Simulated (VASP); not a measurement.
# YTl (Pm-3m) in VASP: further runs

Runs on YTl. Level: PBEsol. Tasks: vibrations by perturbation theory.

All numbers are computed with VASP 6.6.1; they aren't measurements. Logs are shortened: lines on timing, memory, paths and dates and some standing lists are left out, and cuts for length are marked.

### 1 The cell of the first run

It takes space group Pm-3m (No. 221, cubic). Conventional cell: a = 3.710 Å, b = 3.710 Å, c = 3.710 Å, α = 90.00°, β = 90.00°, γ = 90.00°. Y (site symmetry m-3m) has 8 Tl at 3.21 Å and 6 Y at 3.71 Å within 4.2 Å. Within 4.2 Å of Tl (site symmetry m-3m) lie 8 Y at 3.21 Å and 6 Tl at 3.71 Å.

### 2 Vibrations by perturbation theory, PBEsol (25.53 Å³/atom)

Input file INCAR:

```
SYSTEM = YTl
ALGO = Normal
EDIFF = 1E-8
ENCUT = 520
GGA = PS
IBRION = 8
ISIF = 2
ISMEAR = -1
LASPH = .True.
LCHARG = .False.
LREAL = .False.
LWAVE = .False.
NBANDS = 19
NELM = 60
NSW = 1
PREC = Accurate
SIGMA = 0.05
```

Input file KPOINTS:

```
k-points
0
Gamma
  8 8 8
  0 0 0
```

Input file POSCAR:

```
YTl
1.0
    3.7096961926      0.0000000000      0.0000000000
    0.0000000000      3.7096961926      0.0000000000
    0.0000000000      0.0000000000      3.7096961926
Y Tl
1 1
Direct
    0.5000000000      0.5000000000      0.5000000000
    0.0000000000      0.0000000000      0.0000000000
```

Potentials or basis: VASP PAW PBE potentials, release 64 (Y_sv, Tl_d).

The run is started by

```sh
$ cat potpaw_PBE.64/Y_sv/POTCAR potpaw_PBE.64/Tl_d/POTCAR > POTCAR
$ mpirun -np 1 vasp_std > vasp.out
```

OUTCAR:

```text
SYSTEM = YTl
   EDIFF = 1E-8
   ENCUT = 520
   GGA = PS
   IBRION = 8
   ISIF = 2
   ISMEAR = -1
   LASPH = .True.
   LREAL = .False.
   NELM = 60
   NSW = 1
   PREC = Accurate

 ion  position               nearest neighbor table
   1  0.500  0.500  0.500-   2 3.21   2 3.21   2 3.21   2 3.21   2 3.21   2 3.21   2 3.21   2 3.21

   2  0.000  0.000  0.000-   1 3.21   1 3.21   1 3.21   1 3.21   1 3.21   1 3.21   1 3.21   1 3.21

  LATTYP: Found a simple cubic cell.
 ALAT       =     3.7096961926

  Lattice vectors:

 A1 = (   3.7096961926,   0.0000000000,   0.0000000000)
 A2 = (   0.0000000000,   3.7096961926,   0.0000000000)
 A3 = (   0.0000000000,   0.0000000000,   3.7096961926)

Analysis of symmetry for initial positions (statically):
=====================================================================
 Subroutine PRICEL returns:
 Original cell was already a primitive cell.

 Routine SETGRP: Setting up the symmetry group for a
 simple cubic supercell.

 Subroutine GETGRP returns: Found 48 space group operations
 (whereof 48 operations were pure point group operations)
 out of a pool of 48 trial point group operations.

The static configuration has the point symmetry O_h .

Analysis of symmetry for dynamics (positions and initial velocities):
=====================================================================
 Subroutine PRICEL returns:
 Original cell was already a primitive cell.

 Routine SETGRP: Setting up the symmetry group for a
 simple cubic supercell.

 Subroutine GETGRP returns: Found 48 space group operations
 (whereof 48 operations were pure point group operations)
 out of a pool of 48 trial point group operations.

The dynamic configuration has the point symmetry O_h .

 Subroutine INISYM returns: Found 48 space group operations
 (whereof 48 operations are pure point group operations),
 and found     1 'primitive' translations

[... 690 lines left out ...]

 VOLUME and BASIS-vectors are now :
 -----------------------------------------------------------------------------
  energy-cutoff  :      520.00
  volume of cell :       51.05
      direct lattice vectors                 reciprocal lattice vectors
     3.709696193  0.000000000  0.000000000     0.269563853  0.000000000  0.000000000
     0.000000000  3.709696193  0.000000000     0.000000000  0.269563853  0.000000000
     0.000000000  0.000000000  3.709696193     0.000000000  0.000000000  0.269563853

 POSITION                                       TOTAL-FORCE (eV/Angst)
 -----------------------------------------------------------------------------------
      1.85485      1.85485      1.85485         0.000000      0.000000      0.000000
      0.00000      0.00000      0.00000         0.000000      0.000000      0.000000
 -----------------------------------------------------------------------------------
    total drift:                               -0.000000      0.000000      0.000000

  FREE ENERGIE OF THE ION-ELECTRON SYSTEM (eV)
  ---------------------------------------------------
  free  energy   TOTEN  =       -10.3869826575 eV

  energy  without entropy=      -10.3763599077  energy(sigma->0) =      -10.38167128

[... ionic steps 2 to 3 ...]

--------------------------------------- Ionic step        4  -------------------------------------------

------------------------ aborting loop because EDIFF is reached ----------------------------------------

[... ionic steps 5 to 6 ...]

--------------------------------------- Ionic step        7  -------------------------------------------

 Free energy of the ion-electron system (eV)
  ---------------------------------------------------
  ---------------------------------------------------
  free energy    TOTEN  =        -0.33534720 eV

  energy without entropy =       -0.33534719

------------------------ aborting loop because EDIFF is reached ----------------------------------------

 INTERNAL STRAIN TENSOR  FOR ION    2  DIRECTION 1   (eV/Angst):
 -----------------------------------------------------------------------------
     0.04386  0.00000  0.00000
     0.00000 -0.01578  0.00000
     0.00000  0.00000 -0.01578

 INTERNAL STRAIN TENSOR FOR ION    2 for displacements in x,y,z  (eV/Angst):
          X           Y           Z          XY          YZ          ZX
  --------------------------------------------------------------------------------
  x     0.00000     0.00000     0.00000     0.00000     0.00000     0.00000
  y     0.00000     0.00000     0.00000     0.00000     0.00000     0.00000
  z     0.00000     0.00000     0.00000     0.00000     0.00000     0.00000

 SECOND DERIVATIVES (NOT SYMMETRIZED)
 ------------------------------------
               1X          1Y          1Z          2X          2Y          2Z
  1X    -2.568693   -0.000000    0.000000    2.568693    0.000000   -0.000000
  1Y    -0.000000   -2.568693   -0.000000    0.000000    2.568693    0.000000
  1Z    -0.000000   -0.000000   -2.568693    0.000000    0.000000    2.568693
  2X     2.559150    0.000000    0.000000   -2.559150   -0.000000   -0.000000
  2Y     0.000000    2.559150    0.000000   -0.000000   -2.559150   -0.000000
  2Z     0.000000    0.000000    2.559150   -0.000000   -0.000000   -2.559150

 Eigenvectors and eigenvalues of the dynamical matrix
 ----------------------------------------------------

   1 f  =    3.181436 THz    19.989555 2PiTHz  106.121296 cm-1    13.157358 meV
             X         Y         Z           dx          dy          dz
      1.854848  1.854848  1.854848     0.000000   -0.000000   -0.835253
      0.000000  0.000000  0.000000    -0.000000   -0.000000    0.549866
[... 21 lines left out ...]
   6 f/i=    0.002719 THz     0.017087 2PiTHz    0.090712 cm-1     0.011247 meV
             X         Y         Z           dx          dy          dz
      1.854848  1.854848  1.854848     0.546880    0.057161    0.002719
      0.000000  0.000000  0.000000     0.830718    0.086828    0.004130

--------------------------------------------------------------------------------------------------------

 ELASTIC MODULI CONTR FROM IONIC RELAXATION (kBar)
 Direction    XX          YY          ZZ          XY          YZ          ZX
 --------------------------------------------------------------------------------
 XX           0.0000      0.0000      0.0000      0.0000      0.0000      0.0000
 YY           0.0000      0.0000      0.0000      0.0000      0.0000      0.0000
 ZZ           0.0000      0.0000      0.0000      0.0000      0.0000      0.0000
 XY           0.0000      0.0000      0.0000      0.0000      0.0000      0.0000
 YZ           0.0000      0.0000      0.0000      0.0000      0.0000      0.0000
 ZX           0.0000      0.0000      0.0000      0.0000      0.0000      0.0000
 --------------------------------------------------------------------------------
```

Wall time 5.5 min (1 thread of Intel Xeon 8259CL, shared host); peak memory 0.33 GiB.

What came out:

| Item | Value |
| --- | --- |
| Highest phonon frequency at Γ | 106 cm⁻¹ |

Phonon frequencies in cm⁻¹ (negative: imaginary):
| q point | frequencies |
| --- | --- |
| (0.000, 0.000, 0.000) | 0 0 0 106 106 106 |

Caveat: the cell stands under pressure or tension, which shifts response properties; the PAW data sets were made with another functional, which shifts forces and pressure a little; spin-orbit coupling is left out, which moves the levels of the heavy elements.

(Continued in part 2 of 2.)
